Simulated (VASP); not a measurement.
# Na3ScF6 (Fm-3m) in VASP: notebook, part 2 of 2

VASP 6.6.1.

### 3 Single point, r2SCAN

This run uses another cell than the first one, of 14.24 Å³/atom, 0.951 times its volume.

POSCAR reads:

```
Na3ScF6
1.0
    0.0000000000      4.1445879771      4.1445879771
    4.1445879771      0.0000000000      4.1445879771
    4.1445879771      4.1445879771      0.0000000000
Na Sc F
3 1 6
Direct
    0.7500000000      0.7500000000      0.7500000000
    0.2500000000      0.2500000000      0.2500000000
    0.5000000000      0.5000000000      0.5000000000
    0.0000000000      0.0000000000      0.0000000000
    0.7597159447      0.2402840553      0.2402840553
    0.2402840553      0.2402840553      0.7597159447
    0.2402840553      0.7597159447      0.7597159447
    0.2402840553      0.7597159447      0.2402840553
    0.7597159447      0.2402840553      0.7597159447
    0.7597159447      0.7597159447      0.2402840553
```

INCAR.step1 reads:

```
SYSTEM = Na3ScF6
PREC = Accurate ; ENCUT = 520
ISMEAR = 0 ; SIGMA = 0.02
LREAL = .FALSE. ; LASPH = .TRUE.
NELM = 60 ; NBANDS = 48
GGA = PE ; ALGO = Normal
EDIFF = 1E-4 ; LWAVE = .TRUE.
LCHARG = .FALSE.
```

INCAR.step2 reads:

```
SYSTEM = Na3ScF6
PREC = Accurate ; ENCUT = 520
EDIFF = 1E-6 ; ISMEAR = 0
SIGMA = 0.02 ; LREAL = .FALSE.
LASPH = .TRUE. ; NELM = 60
ALGO = Normal ; ISIF = 2
LWAVE = .FALSE. ; LCHARG = .FALSE.
METAGGA = R2SCAN ; LMIXTAU = .TRUE.
NBANDS = 48 ; ISTART = 1
```

KPOINTS reads:

```
Automatic mesh
0
G
  6 6 6
  0 0 0
```

Potentials or basis: VASP PAW PBE potentials, release 64 (Na_pv, Sc_sv, F).

The run is started by

```sh
cat potpaw_PBE.64/Na_pv/POTCAR potpaw_PBE.64/Sc_sv/POTCAR potpaw_PBE.64/F/POTCAR > POTCAR
cp INCAR.step1 INCAR
mpirun -np 1 vasp_std > vasp.out
cp INCAR.step2 INCAR
mpirun -np 1 vasp_std > vasp.out
```

OUTCAR:

```text
SYSTEM = Na3ScF6
   PREC = Accurate
   ENCUT = 520
   EDIFF = 1E-6
   ISMEAR = 0
   LREAL = .FALSE.
   LASPH = .TRUE.
   NELM = 60
   ISIF = 2
   METAGGA = R2SCAN
   ISTART = 1

 ion  position               nearest neighbor table
   1  0.750  0.750  0.750-
   2  0.250  0.250  0.250-
   3  0.500  0.500  0.500-   5 2.15   6 2.15   7 2.15   8 2.15   9 2.15  10 2.15
   4  0.000  0.000  0.000-   5 1.99   6 1.99   7 1.99   8 1.99   9 1.99  10 1.99
   5  0.760  0.240  0.240-   4 1.99   3 2.15
   6  0.240  0.240  0.760-   4 1.99   3 2.15
   7  0.240  0.760  0.760-   4 1.99   3 2.15
   8  0.240  0.760  0.240-   4 1.99   3 2.15
   9  0.760  0.240  0.760-   4 1.99   3 2.15
  10  0.760  0.760  0.240-   4 1.99   3 2.15

  LATTYP: Found a face centered cubic cell.
 ALAT       =     8.2891759542

  Lattice vectors:

 A1 = (   0.0000000000,   4.1445879771,   4.1445879771)
 A2 = (   4.1445879771,   0.0000000000,   4.1445879771)
 A3 = (   4.1445879771,   4.1445879771,   0.0000000000)

Analysis of symmetry for initial positions (statically):
=====================================================================
 Subroutine PRICEL returns:
 Original cell was already a primitive cell.

 Routine SETGRP: Setting up the symmetry group for a
 face centered cubic supercell.

 Subroutine GETGRP returns: Found 48 space group operations
 (whereof 48 operations were pure point group operations)
 out of a pool of 48 trial point group operations.

The static configuration has the point symmetry O_h .

Analysis of symmetry for dynamics (positions and initial velocities):
=====================================================================
 Subroutine PRICEL returns:
 Original cell was already a primitive cell.

 Routine SETGRP: Setting up the symmetry group for a
 face centered cubic supercell.

 Subroutine GETGRP returns: Found 48 space group operations
 (whereof 48 operations were pure point group operations)
 out of a pool of 48 trial point group operations.

The dynamic configuration has the point symmetry O_h .

 Subroutine INISYM returns: Found 48 space group operations
 (whereof 48 operations are pure point group operations),
 and found     1 'primitive' translations

----------------------------------------------------------------------------------------

                                     Primitive cell

  volume of cell :     142.3882

  direct lattice vectors                    reciprocal lattice vectors
     0.000000000  4.144587977  4.144587977    -0.120639254  0.120639254  0.120639254
     4.144587977  0.000000000  4.144587977     0.120639254 -0.120639254  0.120639254
     4.144587977  4.144587977  0.000000000     0.120639254  0.120639254 -0.120639254

  length of vectors
     5.861332528  5.861332528  5.861332528     0.208953317  0.208953317  0.208953317

  position of ions in fractional coordinates (direct lattice)
     0.750000000  0.750000000  0.750000000
     0.250000000  0.250000000  0.250000000
     0.500000000  0.500000000  0.500000000
     0.000000000  0.000000000  0.000000000
     0.759715945  0.240284055  0.240284055
     0.240284055  0.240284055  0.759715945
     0.240284055  0.759715945  0.759715945
     0.240284055  0.759715945  0.240284055
     0.759715945  0.240284055  0.759715945
[... 59 lines left out ...]
   k-points           NKPTS =     16   k-points in BZ     NKDIM =     16   number of bands    NBANDS=     48
   number of dos      NEDOS =    301   number of ions     NIONS =     10
   total plane-waves  NPLWV = 110592
   dimension x,y,z NGX =    48 NGY =   48 NGZ =   48
   dimension x,y,z NGXF=    96 NGYF=   96 NGZF=   96
   ions per type =               3   1   6
   NGX,Y,Z   is equivalent  to a cutoff of  13.61, 13.61, 13.61 a.u.
   NGXF,Y,Z  is equivalent  to a cutoff of  27.23, 27.23, 27.23 a.u.
 SYSTEM =  Na3ScF6
   PREC   = accura    normal or accurate (medium, high low for compatibility)
   ISTART =      1    job   : 0-new  1-cont  2-samecut
   ICHARG =      0    charge: 1-file 2-atom 10-const
   ISPIN  =      1    spin polarized calculation?
   LNONCOLLINEAR =      F non collinear calculations
   LSORBIT =      F    spin-orbit coupling
   LASPH  =      T    aspherical Exc in radial PAW
   ENCUT  =  520.0 eV  38.22 Ry    6.18 a.u.  10.90 10.90 10.90*2*pi/ulx,y,z
   NELM   =     60;   NELMIN=  2; NELMDL=  0     # of ELM steps
   EDIFF  = 0.1E-05   stopping-criterion for ELM
   LREAL  =      F    real-space projection
   EDIFFG = 0.1E-04   stopping-criterion for IOM
   NSW    =      0    number of steps for IOM
   IBRION =     -1    ionic relax: 0-MD 1-quasi-New 2-CG
   NFREE  =      0    steps in history (QN), initial steepest desc. (CG)
   ISIF   =      2    stress and relaxation
   ISYM   =      2    0-nonsym 1-usesym 2-fastsym
   POTIM  = 0.5000    time-step for ionic-motion
   TEBEG  =    0.0;   TEEND  =   0.0 temperature during run
   PSTRESS=    0.0 pullay stress
   NELECT =      74.0000    total number of electrons
   NUPDOWN=      -1.0000    fix difference up-down
   EMIN   =  10.00;   EMAX   =-10.00  energy-range for DOS
   EFERMI =   0.00;   METHOD = LEGACY
   ISMEAR =     0;   SIGMA  =   0.02  broadening in eV -4-tet -1-fermi 0-gaus
   EFERMI_NEDOS =   21; number of points for ismear=-14 and -15
   IALGO  =     38    algorithm
   IMIX   =      4    mixing-type and parameters
     AMIX     =   0.40;   BMIX     =  1.00
     AMIX_MAG =   1.60;   BMIX_MAG =  1.00
  volume/ion in A,a.u.               =      14.24        96.09
  Fermi-wavevector in a.u.,A,eV,Ry     =   1.316217  2.487289 23.571090  1.732426
  Thomas-Fermi vector in A             =   2.446344
   LORBIT       =      0    0 simple, 1 ext, 2 COOP (PROOUT), +10 PAW based schemes
   METAGGA = R2SCAN    functional components
   LHFCALC =     F    Hartree Fock is set to
   AEXX    =    0.0000 exact exchange contribution
   IVDW    =     0    specifies the selected vdW correction
   LEPSILON=     F    determine dielectric tensor
   LRPA    =     F    only Hartree local field effects (RPA)
 non-spin polarized calculation
 Gauss-broadening in eV      SIGMA  =   0.02
  energy-cutoff  :      520.00
  volume of cell :      142.39
 maximum number of plane-waves:      3860
 NGX is ok and might be reduce to    48
   NGX = 21   NGY = 21   NGZ = 21

 number of electron      74.0000015 magnetization

 Free energy of the ion-electron system (eV)
  ---------------------------------------------------
  ext. energy  EPLUGINS =         0.00000000
  ---------------------------------------------------
  free energy    TOTEN  =       -74.63249356 eV

  energy without entropy =      -74.63249356  energy(sigma->0) =      -74.63249356

 E-fermi :  -2.7168     XC(G=0):  -9.2074

 val. band max:       -2.9270626951   @ k =   0.0000   0.0000   0.0000
 cond. band min:       3.7012411146   @ k =   0.0000   0.0000   0.0000
 fundamental gap:      6.6283038097
 Fermi energy:        -2.7167741018

 k-point     1 :       0.0000    0.0000    0.0000
  band No.  band energies     occupation
      1     -50.0062      2.00000
      2     -28.1126      2.00000
      3     -28.1126      2.00000
      4     -28.1126      2.00000
      5     -24.0982      2.00000
      6     -24.0982      2.00000
[... 805 lines left out ...]
     47       9.5279      0.00000
     48      10.9800      0.00000

------------------------ aborting loop because EDIFF is reached ----------------------------------------

  FORCE on cell =-STRESS in cart. coord.  units (eV):
  Direction    XX          YY          ZZ          XY          YZ          ZX
  --------------------------------------------------------------------------------------
  -------------------------------------------------------------------------------------
  Total        0.2627766      0.2627766      0.2627766      0.0000000      0.0000000     -0.0000000
  in kB        2.9568089      2.9568089      2.9568089      0.0000000      0.0000000     -0.0000000
  external PRESSURE =       2.9568089 kB  Pullay stress =       0.0000000 kB

 VOLUME and BASIS-vectors are now :
 -----------------------------------------------------------------------------
  energy-cutoff  :      520.00
  volume of cell :      142.39
      direct lattice vectors                 reciprocal lattice vectors
     0.000000000  4.144587977  4.144587977    -0.120639254  0.120639254  0.120639254
     4.144587977  0.000000000  4.144587977     0.120639254 -0.120639254  0.120639254
     4.144587977  4.144587977  0.000000000     0.120639254  0.120639254 -0.120639254

 POSITION                                       TOTAL-FORCE (eV/Angst)
 -----------------------------------------------------------------------------------
      6.21688      6.21688      6.21688         0.000000     -0.000000     -0.000000
      2.07229      2.07229      2.07229        -0.000000     -0.000000     -0.000000
      4.14459      4.14459      4.14459         0.000000     -0.000000     -0.000000
      0.00000      0.00000      0.00000         0.000000     -0.000000     -0.000000
      1.99176      4.14459      4.14459         0.155565     -0.000000     -0.000000
      4.14459      4.14459      1.99176         0.000000     -0.000000      0.155565
      6.29742      4.14459      4.14459        -0.155565     -0.000000     -0.000000
      4.14459      1.99176      4.14459         0.000000      0.155565     -0.000000
      4.14459      6.29742      4.14459         0.000000     -0.155565     -0.000000
      4.14459      4.14459      6.29742         0.000000     -0.000000     -0.155565
 -----------------------------------------------------------------------------------
    total drift:                               -0.000000     -0.000000     -0.000000

  FREE ENERGIE OF THE ION-ELECTRON SYSTEM (eV)
  ---------------------------------------------------
  free  energy   TOTEN  =       -74.6324935617 eV

  energy  without entropy=      -74.6324935617  energy(sigma->0) =      -74.63249356
```

Wall time 12 min (1 thread of AMD EPYC 7R43 (Zen 3), shared host); peak memory 0.37 GiB.

What came out:

```yaml
Free_energy: -74.6325 eV
Pressure: 0.3 GPa
Largest_force: 0.156 eV/Å
Band_gap_on_the_k_mesh: 6.63 eV, direct
```

Forces in eV/Å, atoms in the order of the input:
```
Na   0.000  0.000  0.000
Na   0.000  0.000  0.000
Na   0.000  0.000  0.000
Sc   0.000  0.000  0.000
F    0.156  0.000  0.000
F    0.000  0.000  0.156
F   -0.156  0.000  0.000
F    0.000  0.156  0.000
F    0.000 -0.156  0.000
F    0.000  0.000 -0.156
```

Caveat: the PAW data sets were made with another functional, which shifts forces and pressure a little.
